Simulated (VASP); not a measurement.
# LaHg (Pm-3m) in VASP: notebook

LaHg is run at these levels: PBEsol; tasks: single point.

All numbers are computed with VASP 6.6.1; they aren't measurements. Logs are shortened: lines on timing, memory, paths and dates and some standing lists are left out, and cuts for length are marked.

### 1 The cell of the first run

It takes space group Pm-3m (No. 221, cubic). Conventional cell: a = 3.377 Å, b = 3.377 Å, c = 3.377 Å, α = 90.00°, β = 90.00°, γ = 90.00°. La (site symmetry m-3m) has 8 Hg at 2.92 Å and 6 La at 3.38 Å within 3.9 Å. Hg (site symmetry m-3m) has 8 La at 2.92 Å and 6 Hg at 3.38 Å within 3.9 Å.

### 2 Single point, PBEsol

File INCAR:

```
SYSTEM = LaHg
PREC = Accurate
ENCUT = 520
EDIFF = 1E-6
ISMEAR = -1
SIGMA = 0.05
LREAL = .FALSE.
LASPH = .TRUE.
NELM = 100
ALGO = Normal
ISIF = 2
LWAVE = .FALSE.
LCHARG = .FALSE.
GGA = PS
NBANDS = 18
```

File KPOINTS:

```
Automatic mesh
0
G
  9 9 9
  0 0 0
```

File POSCAR:

```
LaHg
1.0
    3.3765445240      0.0000000000      0.0000000000
    0.0000000000      3.3765445240      0.0000000000
    0.0000000000      0.0000000000      3.3765445240
La Hg
1 1
Direct
    0.5000000000      0.5000000000      0.5000000000
    0.0000000000      0.0000000000      0.0000000000
```

Potentials or basis: VASP PAW PBE potentials, release 64 (La, Hg).

Run with:

```console
$ cat potpaw_PBE.64/La/POTCAR potpaw_PBE.64/Hg/POTCAR > POTCAR
$ mpirun -np 1 vasp_std > vasp.out
```

OUTCAR:

```text
SYSTEM = LaHg
   PREC = Accurate
   ENCUT = 520
   EDIFF = 1E-6
   ISMEAR = -1
   LREAL = .FALSE.
   LASPH = .TRUE.
   NELM = 100
   ISIF = 2
   GGA = PS

 ion  position               nearest neighbor table
   1  0.500  0.500  0.500-   2 2.92   2 2.92   2 2.92   2 2.92   2 2.92   2 2.92   2 2.92   2 2.92

   2  0.000  0.000  0.000-   1 2.92   1 2.92   1 2.92   1 2.92   1 2.92   1 2.92   1 2.92   1 2.92

  LATTYP: Found a simple cubic cell.
 ALAT       =     3.3765445240

  Lattice vectors:

 A1 = (   3.3765445240,   0.0000000000,   0.0000000000)
 A2 = (   0.0000000000,   3.3765445240,   0.0000000000)
 A3 = (   0.0000000000,   0.0000000000,   3.3765445240)

Analysis of symmetry for initial positions (statically):
=====================================================================
 Subroutine PRICEL returns:
 Original cell was already a primitive cell.

 Routine SETGRP: Setting up the symmetry group for a
 simple cubic supercell.

 Subroutine GETGRP returns: Found 48 space group operations
 (whereof 48 operations were pure point group operations)
 out of a pool of 48 trial point group operations.

The static configuration has the point symmetry O_h .

Analysis of symmetry for dynamics (positions and initial velocities):
=====================================================================
 Subroutine PRICEL returns:
 Original cell was already a primitive cell.

 Routine SETGRP: Setting up the symmetry group for a
 simple cubic supercell.

 Subroutine GETGRP returns: Found 48 space group operations
 (whereof 48 operations were pure point group operations)
 out of a pool of 48 trial point group operations.

The dynamic configuration has the point symmetry O_h .

 Subroutine INISYM returns: Found 48 space group operations
 (whereof 48 operations are pure point group operations),
 and found     1 'primitive' translations

----------------------------------------------------------------------------------------

                                     Primitive cell

  volume of cell :      38.4962

  direct lattice vectors                    reciprocal lattice vectors
     3.376544524  0.000000000  0.000000000     0.296160762  0.000000000  0.000000000
     0.000000000  3.376544524  0.000000000     0.000000000  0.296160762  0.000000000
     0.000000000  0.000000000  3.376544524     0.000000000  0.000000000  0.296160762

  length of vectors
     3.376544524  3.376544524  3.376544524     0.296160762  0.296160762  0.296160762

  position of ions in fractional coordinates (direct lattice)
     0.500000000  0.500000000  0.500000000
     0.000000000  0.000000000  0.000000000

  ion indices of the primitive-cell ions
   primitive index   ion index
                 1           1
                 2           2

----------------------------------------------------------------------------------------

 KPOINTS: Automatic mesh

Automatic generation of k-mesh.
 Grid dimensions read from file:
 generate k-points for:    9    9    9

 Generating k-lattice:

  Cartesian coordinates                     Fractional coordinates (reciprocal lattice)
     0.032906751  0.000000000  0.000000000     0.111111111  0.000000000  0.000000000
     0.000000000  0.032906751  0.000000000     0.000000000  0.111111111  0.000000000
     0.000000000  0.000000000  0.032906751     0.000000000  0.000000000  0.111111111

  Length of vectors
     0.032906751  0.032906751  0.032906751

  Shift w.r.t. Gamma in fractional coordinates (k-lattice)
     0.000000000  0.000000000  0.000000000

 Subroutine IBZKPT returns following result:
 ===========================================

 Found     35 irreducible k-points:

 Following reciprocal coordinates:
            Coordinates               Weight
  0.000000  0.000000  0.000000      1.000000
  0.111111  0.000000  0.000000      6.000000
  0.222222  0.000000  0.000000      6.000000
  0.333333  0.000000  0.000000      6.000000
  0.444444  0.000000  0.000000      6.000000
  0.111111  0.111111  0.000000     12.000000
[... 16 lines left out ...]
  0.333333  0.333333  0.111111     24.000000
  0.444444  0.333333  0.111111     48.000000
 [... further k-points ...]
   k-points           NKPTS =     35   k-points in BZ     NKDIM =     35   number of bands    NBANDS=     18
   number of dos      NEDOS =    301   number of ions     NIONS =      2
   total plane-waves  NPLWV =  21952
   dimension x,y,z NGX =    28 NGY =   28 NGZ =   28
   dimension x,y,z NGXF=    56 NGYF=   56 NGZF=   56
   ions per type =               1   1
   NGX,Y,Z   is equivalent  to a cutoff of  13.79, 13.79, 13.79 a.u.
   NGXF,Y,Z  is equivalent  to a cutoff of  27.57, 27.57, 27.57 a.u.
 SYSTEM =  LaHg
   PREC   = accura    normal or accurate (medium, high low for compatibility)
   ISTART =      0    job   : 0-new  1-cont  2-samecut
   ICHARG =      2    charge: 1-file 2-atom 10-const
   ISPIN  =      1    spin polarized calculation?
   LNONCOLLINEAR =      F non collinear calculations
[... 92 lines left out ...]
     17      13.6950      0.00000
     18      13.6950      0.00000

 k-point     4 :       0.3333    0.0000    0.0000
  band No.  band energies     occupation
      1     -21.3668      2.00000
      2      -6.5294      2.00000
      3      -4.6040      2.00000
      4      -4.6040      2.00000
      5       1.6468      2.00000
      6       2.5419      2.00000
[... 10 lines left out ...]
     17      13.8406      0.00000
     18      13.8410      0.00000

 k-point     5 :       0.4444    0.0000    0.0000
  band No.  band energies     occupation
      1     -21.3042      2.00000
      2      -6.9672      2.00000
      3      -4.6027      2.00000
      4      -4.6027      2.00000
      5       1.7228      2.00000
      6       2.6807      2.00000
[... 10 lines left out ...]
     17      13.9321      0.00000
     18      13.9321      0.00000

 k-point     6 :       0.1111    0.1111    0.0000
  band No.  band energies     occupation
      1     -21.5093      2.00000
      2      -5.0500      2.00000
      3      -4.8701      2.00000
      4      -4.6028      2.00000
      5       1.5411      2.00000
      6       1.6948      2.00000
[... 10 lines left out ...]
     17      13.5911      0.00000
     18      13.6146      0.00000

 k-point     7 :       0.2222    0.1111    0.0000
  band No.  band energies     occupation
      1     -21.4318      2.00000
      2      -5.7447      2.00000
      3      -4.8953      2.00000
      4      -4.5858      2.00000
      5       1.6359      2.00000
      6       2.0923      2.00000
[... 10 lines left out ...]
     17      13.6924      0.00000
     18      13.7111      0.00000

 k-point     8 :       0.3333    0.1111    0.0000
  band No.  band energies     occupation
      1     -21.3411      2.00000
      2      -6.4692      2.00000
      3      -4.8585      2.00000
      4      -4.5675      2.00000
      5       1.7192      2.00000
      6       2.5391      2.00000
[... 10 lines left out ...]
     17      13.8114      0.00000
     18      13.8615      0.00000
[... 229 lines left out ...]
     17      13.8421      0.00000
     18      13.9874      0.00000

 k-point    20 :       0.2222    0.2222    0.1111
  band No.  band energies     occupation
      1     -21.3327      2.00000
      2      -5.7219      2.00000
      3      -5.4242      2.00000
      4      -4.8173      2.00000
      5       1.8992      2.00000
      6       2.2289      2.00000
[... 10 lines left out ...]
     17      13.8747      0.00000
     18      14.0458      0.00000

 k-point    21 :       0.3333    0.2222    0.1111
  band No.  band energies     occupation
      1     -21.2491      2.00000
      2      -6.2648      2.00000
      3      -5.4237      2.00000
      4      -4.7433      2.00000
      5       1.9273      2.00000
      6       2.2555      2.00000
[... 10 lines left out ...]
     17      13.8890      0.00000
     18      14.0941      0.00000

 k-point    22 :       0.4444    0.2222    0.1111
  band No.  band energies     occupation
      1     -21.1931      2.00000
      2      -6.6479      2.00000
      3      -5.3585      2.00000
      4      -4.6867      2.00000
      5       1.9351      2.00000
      6       2.2179      2.00000
[... 10 lines left out ...]
     17      13.9734      0.00000
     18      14.0748      0.00000

 k-point    23 :       0.3333    0.3333    0.1111
  band No.  band energies     occupation
      1     -21.1717      2.00000
      2      -6.1610      2.00000
      3      -5.9548      2.00000
      4      -4.6421      2.00000
      5       1.9047      2.00000
      6       2.2072      2.00000
[... 10 lines left out ...]
     17      13.9933      0.00000
     18      14.2129      0.00000

 k-point    24 :       0.4444    0.3333    0.1111
  band No.  band energies     occupation
      1     -21.1199      2.00000
      2      -6.4314      2.00000
      3      -5.9272      2.00000
      4      -4.5700      2.00000
      5       1.8310      2.00000
      6       2.0849      2.00000
[... 10 lines left out ...]
     17      14.1153      0.00000
     18      14.2130      0.00000

 [... further k-points ...]

------------------------ aborting loop because EDIFF is reached ----------------------------------------

  FORCE on cell =-STRESS in cart. coord.  units (eV):
  Direction    XX          YY          ZZ          XY          YZ          ZX
  --------------------------------------------------------------------------------------
  -------------------------------------------------------------------------------------
  Total       12.6420213     12.6420213     12.6420213      0.0000000     -0.0000000      0.0000000
  in kB      526.1501004    526.1501004    526.1501004      0.0000000     -0.0000000      0.0000000
  external PRESSURE =     526.1501004 kB  Pullay stress =       0.0000000 kB

 VOLUME and BASIS-vectors are now :
 -----------------------------------------------------------------------------
  energy-cutoff  :      520.00
  volume of cell :       38.50
      direct lattice vectors                 reciprocal lattice vectors
     3.376544524  0.000000000  0.000000000     0.296160762  0.000000000  0.000000000
     0.000000000  3.376544524  0.000000000     0.000000000  0.296160762  0.000000000
     0.000000000  0.000000000  3.376544524     0.000000000  0.000000000  0.296160762

 POSITION                                       TOTAL-FORCE (eV/Angst)
 -----------------------------------------------------------------------------------
      1.68827      1.68827      1.68827         0.000000      0.000000      0.000000
      0.00000      0.00000      0.00000         0.000000      0.000000      0.000000
 -----------------------------------------------------------------------------------
    total drift:                               -0.000000      0.000000      0.000000

  FREE ENERGIE OF THE ION-ELECTRON SYSTEM (eV)
  ---------------------------------------------------
  free  energy   TOTEN  =        -4.9038052577 eV

  energy  without entropy=       -4.8882002509  energy(sigma->0) =       -4.89600275
```

Run time: 41 s. Hardware: 1 thread of Intel Xeon 8259CL, shared host; peak memory 0.19 GiB.

What came out:

```
Free energy            : -4.9038 eV
Pressure               : 52.6 GPa
Band gap on the k mesh : zero (an odd number of electrons rules out a gap without spin polarisation)
```

Levels at points of the mesh, in eV from the Fermi level:
```
           k point  band 8  band 9  band 10  band 11  band 12  band 13  band 14  band 15
(0.00, 0.00, 0.00)   -8.41   -8.41    -8.39    -0.13    -0.13     2.47     2.47     2.47
```

Caveat: the cell stands under pressure; the PAW data sets were made with another functional, which shifts forces and pressure a little; spin-orbit coupling is left out, which moves the levels of the heavy elements.

### 3 Single point, PBEsol

This run uses another cell than the first one, of 23.69 Å³/atom.

File INCAR:

```
  PREC = Accurate
  ENCUT = 520
  EDIFF = 1E-6
  ISMEAR = -1
  SIGMA = 0.05
  LREAL = False
  LASPH = True
  NELM = 100
  ALGO = Normal
  ISIF = 2
  LWAVE = False
  LCHARG = True
  GGA = PS
  LELF = True
  LVHAR = True
  NBANDS = 18
```

File KPOINTS:

```
Automatic mesh
0
Gamma
  9 9 9
```

File POSCAR:

```
LaHg
1.0
    3.6185231681      0.0000000000      0.0000000000
    0.0000000000      3.6185231681      0.0000000000
    0.0000000000      0.0000000000      3.6185231681
La Hg
1 1
Direct
    0.5000000000      0.5000000000      0.5000000000
    0.0000000000      0.0000000000      0.0000000000
```

Potentials or basis: VASP PAW PBE potentials, release 64 (La, Hg).

Run with:

```console
$ cat potpaw_PBE.64/La/POTCAR potpaw_PBE.64/Hg/POTCAR > POTCAR
$ mpirun -np 1 vasp_std > vasp.out
```

It took 48 s on 1 thread of Intel Xeon 8259CL, shared host; peak memory 0.19 GiB.

Results (log left out):

```yaml
Free_energy: -6.6271 eV
Pressure: 15.5 GPa
Band_gap_on_the_k_mesh: zero (an odd number of electrons rules out a gap without spin polarisation)
```

Levels at points of the mesh, in eV from the Fermi level:
| k point | band 8 | band 9 | band 10 | band 11 | band 12 | band 13 | band 14 | band 15 |
| --- | --- | --- | --- | --- | --- | --- | --- | --- |
| (0.00, 0.00, 0.00) | -7.63 | -7.63 | -7.63 | -0.06 | -0.06 | 2.02 | 2.02 | 2.02 |

Caveat: the cell stands under pressure; the PAW data sets were made with another functional, which shifts forces and pressure a little; spin-orbit coupling is left out, which moves the levels of the heavy elements.

### 4 Single point, PBEsol

This run uses another cell than the first one, of 25.17 Å³/atom.

File INCAR:

```
ALGO = Normal ; EDIFF = 1E-7
ENCUT = 520 ; GGA = PS
ISIF = 2 ; ISMEAR = -1
LASPH = True ; LCHARG = True
LELF = True ; LREAL = False
LVHAR = True ; LWAVE = False
NBANDS = 18 ; NELM = 80
PREC = Accurate ; SIGMA = 0.05
```

File KPOINTS:

```
k-points
0
Gamma
  9 9 9
```

File POSCAR:

```
LaHg
1.0
    3.6923908876      0.0000000000      0.0000000000
    0.0000000000      3.6923908876      0.0000000000
    0.0000000000      0.0000000000      3.6923908876
La Hg
1 1
Direct
    0.5000000000      0.5000000000      0.5000000000
    0.0000000000      0.0000000000      0.0000000000
```

Run with:

```console
$ cat potpaw_PBE.64/La/POTCAR potpaw_PBE.64/Hg/POTCAR > POTCAR
$ mpirun -np 1 vasp_std > vasp.out
```

Run time: 68 s. Hardware: 1 thread of Intel Xeon 8259CL, shared host; peak memory 0.19 GiB.

Results (log left out):

```
Free energy            : -6.8513 eV
Pressure               : 9.0 GPa
Band gap on the k mesh : zero (an odd number of electrons rules out a gap without spin polarisation)
```

Levels at points of the mesh, in eV from the Fermi level:
```tsv
k point	band 9	band 10	band 11	band 12	band 13	band 14
(0.00, 0.00, 0.00)	-7.44	-7.44	-0.05	-0.05	1.87	1.87
```

Caveat: the cell stands under pressure; the PAW data sets were made with another functional, which shifts forces and pressure a little; spin-orbit coupling is left out, which moves the levels of the heavy elements.

### 5 Single point, PBEsol

This run uses another cell than the first one, of 29.61 Å³/atom.

File INCAR:

```
PREC     = Accurate       # precision mode
ENCUT    = 520            # plane-wave cutoff, eV
EDIFF    = 1E-7           # SCF threshold, eV
ISMEAR   = -1             # smearing method
SIGMA    = 0.05           # smearing width, eV
LREAL    = F              # projectors in reciprocal space
LASPH    = T              # aspherical terms in the spheres
NELM     = 100            # most SCF steps
ALGO     = Normal         # electronic algorithm
ISIF     = 2              # what is computed and relaxed
LWAVE    = F              # write WAVECAR
LCHARG   = F              # write CHGCAR
GGA      = PS             # functional
NBANDS   = 18             # bands
```

File KPOINTS:

```
Automatic mesh
0
Gamma
  9 9 9
```

File POSCAR:

```
LaHg
1.0
    3.8979359200      0.0000000000      0.0000000000
    0.0000000000      3.8979359200      0.0000000000
    0.0000000000      0.0000000000      3.8979359200
La Hg
1 1
Direct
    0.5000000000      0.5000000000      0.5000000000
    0.0000000000      0.0000000000      0.0000000000
```

Run with:

```console
$ cat potpaw_PBE.64/La/POTCAR potpaw_PBE.64/Hg/POTCAR > POTCAR
$ mpirun -np 1 vasp_std > vasp.out
```

Wall time 82 s (1 thread of Intel Xeon 8259CL, shared host); peak memory 0.21 GiB.

The run converged. Its results:

```
Free energy            : -6.9948 eV
Pressure               : -2.3 GPa
Band gap on the k mesh : zero (an odd number of electrons rules out a gap without spin polarisation)
```

Levels at points of the mesh, in eV from the Fermi level:
```csv
k point,band 9,band 10,band 11,band 12,band 13,band 14
"(0.00, 0.00, 0.00)",-7.05,-6.91,-0.05,-0.05,1.47,1.47
```

Caveat: the PAW data sets were made with another functional, which shifts forces and pressure a little; spin-orbit coupling is left out, which moves the levels of the heavy elements.

### 6 Single point, PBEsol

This run uses another cell than the first one, of 29.61 Å³/atom.

File INCAR:

```
SYSTEM = LaHg
ALGO     = Normal         ! electronic algorithm
EDIFF    = 1E-6           ! SCF threshold, eV
ENCUT    = 520            ! plane-wave cutoff, eV
GGA      = PS             ! functional
ISIF     = 2              ! what is computed and relaxed
ISMEAR   = -1             ! smearing method
LASPH    = .TRUE.         ! aspherical terms in the spheres
LCHARG   = .FALSE.        ! write CHGCAR
LREAL    = .FALSE.        ! projectors in reciprocal space
LWAVE    = .FALSE.        ! write WAVECAR
NBANDS   = 18             ! bands
NELM     = 100            ! most SCF steps
PREC     = Accurate       ! precision mode
SIGMA    = 0.05           ! smearing width, eV
```

File KPOINTS:

```
k-points
0
G
  9 9 9
  0 0 0
```

POSCAR is that of step 5.

Potentials or basis: VASP PAW PBE potentials, release 64 (La, Hg).

Run with:

```console
$ cat potpaw_PBE.64/La/POTCAR potpaw_PBE.64/Hg/POTCAR > POTCAR
$ mpirun -np 1 vasp_std > vasp.out
```

It took 89 s on 1 thread of Intel Xeon 8259CL, shared host; peak memory 0.21 GiB.

The run converged. Its results:

- Free energy: -6.9948 eV
- Pressure: -2.3 GPa
- Band gap on the k mesh: zero (an odd number of electrons rules out a gap without spin polarisation)

Levels at points of the mesh, in eV from the Fermi level:
```tsv
k point	band 8	band 9	band 10	band 11	band 12	band 13	band 14	band 15
(0.00, 0.00, 0.00)	-7.05	-7.05	-6.91	-0.05	-0.05	1.47	1.47	1.47
```

Caveat: the PAW data sets were made with another functional, which shifts forces and pressure a little; spin-orbit coupling is left out, which moves the levels of the heavy elements.

### 7 Overview

| cell | gap on the mesh (eV) | pressure (GPa) |
| --- | --- | --- |
| a = 3.377 Å, 2 atoms | none | 52.6 |
| a = 3.619 Å, 2 atoms | none | 15.5 |
| a = 3.692 Å, 2 atoms | none | 9.0 |
| a = 3.898 Å, 2 atoms | none | -2.3 |

Alike in all rows: task single point; level PBEsol; potentials or basis VASP PAW PBE potentials, release 64 (La, Hg); no spin polarisation; k mesh 9 × 9 × 9; cutoff (eV) 520; smearing fermi-dirac 0.05 eV.

Caveats: the PAW data sets were made with another functional, which shifts forces and pressure a little; spin-orbit coupling is left out, which moves the levels of the heavy elements; the cell stands under pressure (at least some runs).

Total energies depend on the potentials used, so only differences within one code and one set of settings carry meaning.
